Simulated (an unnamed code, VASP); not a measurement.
# Ge (Germanium): VASP beside the unnamed code, part 4 of 5

One calculation is typed for both programs; each brings its own data sets. How far apart do they land? The structure shown is the end of the unnamed-code relaxation below.

VASP 6.6.1 and the unnamed code.

So far. Step 3 (VASP: single point, PBEsol, pair 1): The run ends at a pressure of 2.87 GPa, with forces up to 1.4e-4 eV/Å.

### 6. VASP: single point, PBEsol, pair 2

Level of this step: PBEsol; plane waves and PAW (Ge_d) (VASP).

The same cell, functional, mesh and smearing now go to VASP, with its own data sets.

Input file INCAR:

```
SYSTEM = Ge
PREC = Accurate
ENCUT = 500
EDIFF = 1E-06
NELM = 120
ISMEAR = 0
SIGMA = 0.015
LREAL = .FALSE.
ALGO = Normal
GGA = PS
NBANDS = 20
LORBIT = 11
LWAVE = .FALSE.
LCHARG = .FALSE.
ISIF = 2
ISYM = 2
LASPH = .TRUE.
GGA_COMPAT = .FALSE.
EFERMI = MIDGAP
KPAR = 2
```

Input file POSCAR:

```
Ge
1.0
   -0.0005271138      2.8280177180      2.8280177180
    2.8280177180     -0.0005271138      2.8280177180
    2.8280177180      2.8280177180     -0.0005271138
Ge
2
Direct
    0.4999588009      0.4999588009      0.4999588009
    0.7500411991      0.7500411991      0.7500411991
```

Input file KPOINTS:

```
Points of the shifted mesh
1728
Reciprocal
 0.0416666667  0.0416666667  0.0416666667 1
 0.0416666667  0.0416666667  0.1250000000 1
 0.0416666667  0.0416666667  0.2083333333 1
 0.0416666667  0.0416666667  0.2916666667 1
 0.0416666667  0.0416666667  0.3750000000 1
 0.0416666667  0.0416666667  0.4583333333 1
 0.0416666667  0.0416666667  0.5416666667 1
 0.0416666667  0.0416666667  0.6250000000 1
 0.0416666667  0.0416666667  0.7083333333 1
 0.0416666667  0.0416666667  0.7916666667 1
 0.0416666667  0.0416666667  0.8750000000 1
 0.0416666667  0.0416666667  0.9583333333 1
 0.0416666667  0.1250000000  0.0416666667 1
 0.0416666667  0.1250000000  0.1250000000 1
 0.0416666667  0.1250000000  0.2083333333 1
 0.0416666667  0.1250000000  0.2916666667 1
 0.0416666667  0.1250000000  0.3750000000 1
 0.0416666667  0.1250000000  0.4583333333 1
 0.0416666667  0.1250000000  0.5416666667 1
 0.0416666667  0.1250000000  0.6250000000 1
 0.0416666667  0.1250000000  0.7083333333 1
 0.0416666667  0.1250000000  0.7916666667 1
 0.0416666667  0.1250000000  0.8750000000 1
 0.0416666667  0.1250000000  0.9583333333 1
 0.0416666667  0.2083333333  0.0416666667 1
 0.0416666667  0.2083333333  0.1250000000 1
 0.0416666667  0.2083333333  0.2083333333 1
 0.0416666667  0.2083333333  0.2916666667 1
 0.0416666667  0.2083333333  0.3750000000 1
 0.0416666667  0.2083333333  0.4583333333 1
 0.0416666667  0.2083333333  0.5416666667 1
 0.0416666667  0.2083333333  0.6250000000 1
 0.0416666667  0.2083333333  0.7083333333 1
 0.0416666667  0.2083333333  0.7916666667 1
 0.0416666667  0.2083333333  0.8750000000 1
 0.0416666667  0.2083333333  0.9583333333 1
 0.0416666667  0.2916666667  0.0416666667 1
 0.0416666667  0.2916666667  0.1250000000 1
 0.0416666667  0.2916666667  0.2083333333 1
 0.0416666667  0.2916666667  0.2916666667 1
 0.0416666667  0.2916666667  0.3750000000 1
 0.0416666667  0.2916666667  0.4583333333 1
 0.0416666667  0.2916666667  0.5416666667 1
 0.0416666667  0.2916666667  0.6250000000 1
 0.0416666667  0.2916666667  0.7083333333 1
 0.0416666667  0.2916666667  0.7916666667 1
 0.0416666667  0.2916666667  0.8750000000 1
 0.0416666667  0.2916666667  0.9583333333 1
 0.0416666667  0.3750000000  0.0416666667 1
 0.0416666667  0.3750000000  0.1250000000 1
 0.0416666667  0.3750000000  0.2083333333 1
 0.0416666667  0.3750000000  0.2916666667 1
 0.0416666667  0.3750000000  0.3750000000 1
 0.0416666667  0.3750000000  0.4583333333 1
 0.0416666667  0.3750000000  0.5416666667 1
 0.0416666667  0.3750000000  0.6250000000 1
 0.0416666667  0.3750000000  0.7083333333 1
 0.0416666667  0.3750000000  0.7916666667 1
 0.0416666667  0.3750000000  0.8750000000 1
 0.0416666667  0.3750000000  0.9583333333 1
 0.0416666667  0.4583333333  0.0416666667 1
 0.0416666667  0.4583333333  0.1250000000 1
 0.0416666667  0.4583333333  0.2083333333 1
 0.0416666667  0.4583333333  0.2916666667 1
 0.0416666667  0.4583333333  0.3750000000 1
 0.0416666667  0.4583333333  0.4583333333 1
 0.0416666667  0.4583333333  0.5416666667 1
 0.0416666667  0.4583333333  0.6250000000 1
 0.0416666667  0.4583333333  0.7083333333 1
 0.0416666667  0.4583333333  0.7916666667 1
 0.0416666667  0.4583333333  0.8750000000 1
 0.0416666667  0.4583333333  0.9583333333 1
 0.0416666667  0.5416666667  0.0416666667 1
 0.0416666667  0.5416666667  0.1250000000 1
 0.0416666667  0.5416666667  0.2083333333 1
 0.0416666667  0.5416666667  0.2916666667 1
 0.0416666667  0.5416666667  0.3750000000 1
 0.0416666667  0.5416666667  0.4583333333 1
 0.0416666667  0.5416666667  0.5416666667 1
 0.0416666667  0.5416666667  0.6250000000 1
 0.0416666667  0.5416666667  0.7083333333 1
 0.0416666667  0.5416666667  0.7916666667 1
 0.0416666667  0.5416666667  0.8750000000 1
 0.0416666667  0.5416666667  0.9583333333 1
 0.0416666667  0.6250000000  0.0416666667 1
 0.0416666667  0.6250000000  0.1250000000 1
 0.0416666667  0.6250000000  0.2083333333 1
 0.0416666667  0.6250000000  0.2916666667 1
 0.0416666667  0.6250000000  0.3750000000 1
 0.0416666667  0.6250000000  0.4583333333 1
 0.0416666667  0.6250000000  0.5416666667 1
 0.0416666667  0.6250000000  0.6250000000 1
 0.0416666667  0.6250000000  0.7083333333 1
 0.0416666667  0.6250000000  0.7916666667 1
 0.0416666667  0.6250000000  0.8750000000 1
 0.0416666667  0.6250000000  0.9583333333 1
 0.0416666667  0.7083333333  0.0416666667 1
 0.0416666667  0.7083333333  0.1250000000 1
 0.0416666667  0.7083333333  0.2083333333 1
 0.0416666667  0.7083333333  0.2916666667 1
 0.0416666667  0.7083333333  0.3750000000 1
 0.0416666667  0.7083333333  0.4583333333 1
 0.0416666667  0.7083333333  0.5416666667 1
 0.0416666667  0.7083333333  0.6250000000 1
 0.0416666667  0.7083333333  0.7083333333 1
 0.0416666667  0.7083333333  0.7916666667 1
 0.0416666667  0.7083333333  0.8750000000 1
 0.0416666667  0.7083333333  0.9583333333 1
 0.0416666667  0.7916666667  0.0416666667 1
 0.0416666667  0.7916666667  0.1250000000 1
 0.0416666667  0.7916666667  0.2083333333 1
 0.0416666667  0.7916666667  0.2916666667 1
[... 1390 lines left out ...]
 0.8750000000  0.4583333333  0.1250000000 1
 0.8750000000  0.4583333333  0.2083333333 1
 0.8750000000  0.4583333333  0.2916666667 1
 0.8750000000  0.4583333333  0.3750000000 1
 0.8750000000  0.4583333333  0.4583333333 1
 0.8750000000  0.4583333333  0.5416666667 1
 0.8750000000  0.4583333333  0.6250000000 1
 0.8750000000  0.4583333333  0.7083333333 1
 0.8750000000  0.4583333333  0.7916666667 1
 0.8750000000  0.4583333333  0.8750000000 1
 0.8750000000  0.4583333333  0.9583333333 1
 0.8750000000  0.5416666667  0.0416666667 1
 0.8750000000  0.5416666667  0.1250000000 1
 0.8750000000  0.5416666667  0.2083333333 1
 0.8750000000  0.5416666667  0.2916666667 1
 0.8750000000  0.5416666667  0.3750000000 1
 0.8750000000  0.5416666667  0.4583333333 1
 0.8750000000  0.5416666667  0.5416666667 1
 0.8750000000  0.5416666667  0.6250000000 1
 0.8750000000  0.5416666667  0.7083333333 1
 0.8750000000  0.5416666667  0.7916666667 1
 0.8750000000  0.5416666667  0.8750000000 1
 0.8750000000  0.5416666667  0.9583333333 1
 0.8750000000  0.6250000000  0.0416666667 1
 0.8750000000  0.6250000000  0.1250000000 1
 0.8750000000  0.6250000000  0.2083333333 1
 0.8750000000  0.6250000000  0.2916666667 1
 0.8750000000  0.6250000000  0.3750000000 1
 0.8750000000  0.6250000000  0.4583333333 1
 0.8750000000  0.6250000000  0.5416666667 1
 0.8750000000  0.6250000000  0.6250000000 1
 0.8750000000  0.6250000000  0.7083333333 1
 0.8750000000  0.6250000000  0.7916666667 1
 0.8750000000  0.6250000000  0.8750000000 1
 0.8750000000  0.6250000000  0.9583333333 1
 0.8750000000  0.7083333333  0.0416666667 1
 0.8750000000  0.7083333333  0.1250000000 1
 0.8750000000  0.7083333333  0.2083333333 1
 0.8750000000  0.7083333333  0.2916666667 1
 0.8750000000  0.7083333333  0.3750000000 1
 0.8750000000  0.7083333333  0.4583333333 1
 0.8750000000  0.7083333333  0.5416666667 1
 0.8750000000  0.7083333333  0.6250000000 1
 0.8750000000  0.7083333333  0.7083333333 1
 0.8750000000  0.7083333333  0.7916666667 1
 0.8750000000  0.7083333333  0.8750000000 1
 0.8750000000  0.7083333333  0.9583333333 1
 0.8750000000  0.7916666667  0.0416666667 1
 0.8750000000  0.7916666667  0.1250000000 1
 0.8750000000  0.7916666667  0.2083333333 1
 0.8750000000  0.7916666667  0.2916666667 1
 0.8750000000  0.7916666667  0.3750000000 1
 0.8750000000  0.7916666667  0.4583333333 1
 0.8750000000  0.7916666667  0.5416666667 1
 0.8750000000  0.7916666667  0.6250000000 1
 0.8750000000  0.7916666667  0.7083333333 1
 0.8750000000  0.7916666667  0.7916666667 1
 0.8750000000  0.7916666667  0.8750000000 1
 0.8750000000  0.7916666667  0.9583333333 1
 0.8750000000  0.8750000000  0.0416666667 1
 0.8750000000  0.8750000000  0.1250000000 1
 0.8750000000  0.8750000000  0.2083333333 1
 0.8750000000  0.8750000000  0.2916666667 1
 0.8750000000  0.8750000000  0.3750000000 1
 0.8750000000  0.8750000000  0.4583333333 1
 0.8750000000  0.8750000000  0.5416666667 1
 0.8750000000  0.8750000000  0.6250000000 1
 0.8750000000  0.8750000000  0.7083333333 1
 0.8750000000  0.8750000000  0.7916666667 1
 0.8750000000  0.8750000000  0.8750000000 1
 0.8750000000  0.8750000000  0.9583333333 1
 0.8750000000  0.9583333333  0.0416666667 1
 0.8750000000  0.9583333333  0.1250000000 1
 0.8750000000  0.9583333333  0.2083333333 1
 0.8750000000  0.9583333333  0.2916666667 1
 0.8750000000  0.9583333333  0.3750000000 1
 0.8750000000  0.9583333333  0.4583333333 1
 0.8750000000  0.9583333333  0.5416666667 1
 0.8750000000  0.9583333333  0.6250000000 1
 0.8750000000  0.9583333333  0.7083333333 1
 0.8750000000  0.9583333333  0.7916666667 1
 0.8750000000  0.9583333333  0.8750000000 1
 0.8750000000  0.9583333333  0.9583333333 1
 0.9583333333  0.0416666667  0.0416666667 1
 0.9583333333  0.0416666667  0.1250000000 1
 0.9583333333  0.0416666667  0.2083333333 1
 0.9583333333  0.0416666667  0.2916666667 1
 0.9583333333  0.0416666667  0.3750000000 1
 0.9583333333  0.0416666667  0.4583333333 1
 0.9583333333  0.0416666667  0.5416666667 1
 0.9583333333  0.0416666667  0.6250000000 1
 0.9583333333  0.0416666667  0.7083333333 1
 0.9583333333  0.0416666667  0.7916666667 1
 0.9583333333  0.0416666667  0.8750000000 1
 0.9583333333  0.0416666667  0.9583333333 1
 0.9583333333  0.1250000000  0.0416666667 1
 0.9583333333  0.1250000000  0.1250000000 1
 0.9583333333  0.1250000000  0.2083333333 1
 0.9583333333  0.1250000000  0.2916666667 1
 0.9583333333  0.1250000000  0.3750000000 1
 0.9583333333  0.1250000000  0.4583333333 1
 0.9583333333  0.1250000000  0.5416666667 1
 0.9583333333  0.1250000000  0.6250000000 1
 0.9583333333  0.1250000000  0.7083333333 1
 0.9583333333  0.1250000000  0.7916666667 1
 0.9583333333  0.1250000000  0.8750000000 1
 0.9583333333  0.1250000000  0.9583333333 1
 0.9583333333  0.2083333333  0.0416666667 1
 0.9583333333  0.2083333333  0.1250000000 1
 0.9583333333  0.2083333333  0.2083333333 1
 0.9583333333  0.2083333333  0.2916666667 1
 0.9583333333  0.2083333333  0.3750000000 1
 0.9583333333  0.2083333333  0.4583333333 1
 0.9583333333  0.2083333333  0.5416666667 1
 0.9583333333  0.2083333333  0.6250000000 1
 0.9583333333  0.2083333333  0.7083333333 1
 0.9583333333  0.2083333333  0.7916666667 1
 0.9583333333  0.2083333333  0.8750000000 1
 0.9583333333  0.2083333333  0.9583333333 1
 0.9583333333  0.2916666667  0.0416666667 1
 0.9583333333  0.2916666667  0.1250000000 1
 0.9583333333  0.2916666667  0.2083333333 1
 0.9583333333  0.2916666667  0.2916666667 1
 0.9583333333  0.2916666667  0.3750000000 1
 0.9583333333  0.2916666667  0.4583333333 1
 0.9583333333  0.2916666667  0.5416666667 1
 0.9583333333  0.2916666667  0.6250000000 1
 0.9583333333  0.2916666667  0.7083333333 1
 0.9583333333  0.2916666667  0.7916666667 1
 0.9583333333  0.2916666667  0.8750000000 1
 0.9583333333  0.2916666667  0.9583333333 1
 0.9583333333  0.3750000000  0.0416666667 1
 0.9583333333  0.3750000000  0.1250000000 1
 0.9583333333  0.3750000000  0.2083333333 1
 0.9583333333  0.3750000000  0.2916666667 1
 0.9583333333  0.3750000000  0.3750000000 1
 0.9583333333  0.3750000000  0.4583333333 1
 0.9583333333  0.3750000000  0.5416666667 1
 0.9583333333  0.3750000000  0.6250000000 1
 0.9583333333  0.3750000000  0.7083333333 1
 0.9583333333  0.3750000000  0.7916666667 1
 0.9583333333  0.3750000000  0.8750000000 1
 0.9583333333  0.3750000000  0.9583333333 1
 0.9583333333  0.4583333333  0.0416666667 1
 0.9583333333  0.4583333333  0.1250000000 1
 0.9583333333  0.4583333333  0.2083333333 1
 0.9583333333  0.4583333333  0.2916666667 1
 0.9583333333  0.4583333333  0.3750000000 1
 0.9583333333  0.4583333333  0.4583333333 1
 0.9583333333  0.4583333333  0.5416666667 1
 0.9583333333  0.4583333333  0.6250000000 1
 0.9583333333  0.4583333333  0.7083333333 1
 0.9583333333  0.4583333333  0.7916666667 1
 0.9583333333  0.4583333333  0.8750000000 1
 0.9583333333  0.4583333333  0.9583333333 1
 0.9583333333  0.5416666667  0.0416666667 1
 0.9583333333  0.5416666667  0.1250000000 1
 0.9583333333  0.5416666667  0.2083333333 1
 0.9583333333  0.5416666667  0.2916666667 1
 0.9583333333  0.5416666667  0.3750000000 1
 0.9583333333  0.5416666667  0.4583333333 1
 0.9583333333  0.5416666667  0.5416666667 1
 0.9583333333  0.5416666667  0.6250000000 1
 0.9583333333  0.5416666667  0.7083333333 1
 0.9583333333  0.5416666667  0.7916666667 1
 0.9583333333  0.5416666667  0.8750000000 1
 0.9583333333  0.5416666667  0.9583333333 1
 0.9583333333  0.6250000000  0.0416666667 1
 0.9583333333  0.6250000000  0.1250000000 1
 0.9583333333  0.6250000000  0.2083333333 1
 0.9583333333  0.6250000000  0.2916666667 1
 0.9583333333  0.6250000000  0.3750000000 1
 0.9583333333  0.6250000000  0.4583333333 1
 0.9583333333  0.6250000000  0.5416666667 1
 0.9583333333  0.6250000000  0.6250000000 1
 0.9583333333  0.6250000000  0.7083333333 1
 0.9583333333  0.6250000000  0.7916666667 1
 0.9583333333  0.6250000000  0.8750000000 1
 0.9583333333  0.6250000000  0.9583333333 1
 0.9583333333  0.7083333333  0.0416666667 1
 0.9583333333  0.7083333333  0.1250000000 1
 0.9583333333  0.7083333333  0.2083333333 1
 0.9583333333  0.7083333333  0.2916666667 1
 0.9583333333  0.7083333333  0.3750000000 1
 0.9583333333  0.7083333333  0.4583333333 1
 0.9583333333  0.7083333333  0.5416666667 1
 0.9583333333  0.7083333333  0.6250000000 1
 0.9583333333  0.7083333333  0.7083333333 1
 0.9583333333  0.7083333333  0.7916666667 1
 0.9583333333  0.7083333333  0.8750000000 1
 0.9583333333  0.7083333333  0.9583333333 1
 0.9583333333  0.7916666667  0.0416666667 1
 0.9583333333  0.7916666667  0.1250000000 1
 0.9583333333  0.7916666667  0.2083333333 1
 0.9583333333  0.7916666667  0.2916666667 1
 0.9583333333  0.7916666667  0.3750000000 1
 0.9583333333  0.7916666667  0.4583333333 1
 0.9583333333  0.7916666667  0.5416666667 1
 0.9583333333  0.7916666667  0.6250000000 1
 0.9583333333  0.7916666667  0.7083333333 1
 0.9583333333  0.7916666667  0.7916666667 1
 0.9583333333  0.7916666667  0.8750000000 1
 0.9583333333  0.7916666667  0.9583333333 1
 0.9583333333  0.8750000000  0.0416666667 1
 0.9583333333  0.8750000000  0.1250000000 1
 0.9583333333  0.8750000000  0.2083333333 1
 0.9583333333  0.8750000000  0.2916666667 1
 0.9583333333  0.8750000000  0.3750000000 1
 0.9583333333  0.8750000000  0.4583333333 1
 0.9583333333  0.8750000000  0.5416666667 1
 0.9583333333  0.8750000000  0.6250000000 1
 0.9583333333  0.8750000000  0.7083333333 1
 0.9583333333  0.8750000000  0.7916666667 1
 0.9583333333  0.8750000000  0.8750000000 1
 0.9583333333  0.8750000000  0.9583333333 1
 0.9583333333  0.9583333333  0.0416666667 1
 0.9583333333  0.9583333333  0.1250000000 1
 0.9583333333  0.9583333333  0.2083333333 1
 0.9583333333  0.9583333333  0.2916666667 1
 0.9583333333  0.9583333333  0.3750000000 1
 0.9583333333  0.9583333333  0.4583333333 1
 0.9583333333  0.9583333333  0.5416666667 1
 0.9583333333  0.9583333333  0.6250000000 1
 0.9583333333  0.9583333333  0.7083333333 1
 0.9583333333  0.9583333333  0.7916666667 1
 0.9583333333  0.9583333333  0.8750000000 1
 0.9583333333  0.9583333333  0.9583333333 1
```

Potentials, in the order of the species: Ge_d (PBE family, release 64).

On the command line:

```sh
> mpirun -np 2 vasp_std
```

Numbers of over 12 decimals in the logs are rounded to 6 here.

Output:

```text
[banner, memory and clock lines left out]
running    2 mpi-ranks, on    1 nodes
[...]
[... a notice as in an earlier step ...]

 LDA part: xc-table for (Slater+PW92), standard interpolation
 POSCAR, INCAR and KPOINTS ok, starting setup
[...]
entering main loop
       N       E                     dE             d eps       ncg     rms          rms(c)
DAV:   1     0.182327587712E+03    0.18233E+03   -0.14628E+04 74372   0.374E+03
DAV:   2     0.155434604107E+02   -0.16678E+03   -0.16224E+03 69256   0.585E+02
DAV:   3    -0.922013091415E+01   -0.24764E+02   -0.24588E+02 77852   0.144E+02
DAV:   4    -0.100130954843E+02   -0.79296E+00   -0.79241E+00 78212   0.304E+01
[...]
DAV:  10    -0.987395009099E+01   -0.13544E-04   -0.19569E-05 89496   0.384E-02    0.539E-03
DAV:  11    -0.987395121023E+01   -0.11192E-05   -0.46668E-06 84460   0.343E-02    0.136E-03
DAV:  12    -0.987395078520E+01    0.42503E-06   -0.76735E-07 45248   0.183E-02
   1 F= -.98739508E+01 E0= -.98739508E+01  d E =-.239781E-20
```

OUTCAR, selected parts (step 6):

```text
  Total        0.1532301      0.1532301      0.1532301      0.0008312      0.0008312      0.0008312
  in kB        5.4257152      5.4257152      5.4257152      0.0294308      0.0294308      0.0294308
  external PRESSURE =       5.4257152 kB  Pullay stress =       0.0000000 kB

 POSITION                                       TOTAL-FORCE (eV/Angst)
 -----------------------------------------------------------------------------------
      2.82752      2.82752      2.82752         0.000446      0.000446      0.000446
      4.24186      4.24186      4.24186        -0.000446     -0.000446     -0.000446
 -----------------------------------------------------------------------------------
    total drift:                                0.000000      0.000000      0.000000

  FREE ENERGIE OF THE ION-ELECTRON SYSTEM (eV)
  ---------------------------------------------------
  free  energy   TOTEN  =        -9.8739507852 eV

  energy  without entropy=       -9.8739507852  energy(sigma->0) =       -9.87395079

[... 1 part as in an earlier step ...]

[... 2 further parts left out ...]
[key lines of the parts left out:]
E-fermi :   4.9107
```

The run ends at a pressure of 0.54 GPa, with forces up to 7.7e-4 eV/Å.

### 7. Side by side

Compared:

```csv
quantity,unnamed code,VASP,difference
pressure (GPa),0.69,0.54,+0.15
gap on the k mesh (eV),0.177,0.183,-0.005
```

A gap on the mesh is an upper bound, since the band edges may lie between its points.

### 8. The unnamed code: relaxation, PBEsol

This run makes the geometry at which the two programs are then compared. The cell compared in this pair holds 48.45 Å³, against 45.25 Å³ for the pair before.

The structure compared here is the end of the unnamed-code relaxation.

Input file input.yaml:

```yaml
crystal:
  lattice:
    - [-0.0006315586, 2.8931131755, 2.8931131755]
    - [2.8931131755, -0.0006315586, 2.8931131755]
    - [2.8931131755, 2.8931131755, -0.0006315586]
  atoms:
    - { symbol: Ge, position: [0.4999453971, 0.4999453971, 0.4999453971] }
    - { symbol: Ge, position: [0.7500546029, 0.7500546029, 0.7500546029] }
kpoints:
  mp_grid: { grid: [12, 12, 12], shift: [0.5, 0.5, 0.5] }
hamiltonian:
  xc: pbesol
  pseudopotentials: { kind: paw, paw: { folder: soft_1 }, xc_functional: pbe }
scf:
  occupations: { method: gaussian, width: 0.015 }
output:
  forces: true
  stress: true
  eigenvalues: true
relax:
  adjacent_minimum: "off"
  f_tol: 0.001
  max_steps: 60
  cell: { stress_tol: 0.01, fix: [volume] }
```

On the command line:

```sh
> dft run input.yaml --threads 4 --pin off --max-ram 10240MiB --backend cpu --events-out ev --progress --plain --runs-dir out
```

Output:

```text
[...]
Crystal: 2 atoms, lattice volume = 48.447 Å³
Basis set: ecut = 420 eV, 941 PW (Γ), exchange–correlation on 60×60×60 points (8 copies of the dense FFT grid, shifted against one another)
Bands: 18, of which v1, the nominal top of the filled ones, is band 14 counted from 1 (13 counted from 0)
Symmetry: 12 space group operations
[...]
k-points: 182 of 1728
[...]
k-point 181: bands = [... 10 lower, -2.7464, 0.2303, 5.4470, 6.1290, 8.2178, 11.0888, 11.4495, 14.7420]
--- Relaxed structure (3 steps of the walk, 3 accepted, 1 SCFs on fresh bases) ---
[...]
cell:  # Å, volume = 48.4472 Å³
    - [-0.00188537, 2.892487, 2.892487]
    - [2.892487, -0.00188537, 2.892487]
    - [2.892487, 2.892487, -0.00188537]
  atoms:
    - { symbol: Ge, position: [0.499914, 0.499914, 0.499914] }
    - { symbol: Ge, position: [0.750086, 0.750086, 0.750086] }
[key lines of the parts left out:]
SCF converged after 5 iterations
Free energy (F): -8506.976694 eV
Fermi energy:    7.499671 eV
P = ⅓ Tr σ = -3.4064 GPa (-34.064 kbar)
```

It took 17 s on 4 threads of Arm Neoverse N1, shared host; peak memory 0.45 GiB.

[end of part 4 of 5]

[Lines on the potential files, build, host, timing and source positions are cut from VASP's logs without a mark.]

[Logs are printed without paths, hosts, clocks, repeated set-up lines and the standing remarks that a program may print on its own settings, such as how far it seeks lower states.]

[Hosts, paths, dates, database ids (printed as entryN), source tags and the programs' standing remarks are cut or masked in the printed files.]

[VASP runs that did not converge can be left out without a line of their own.]
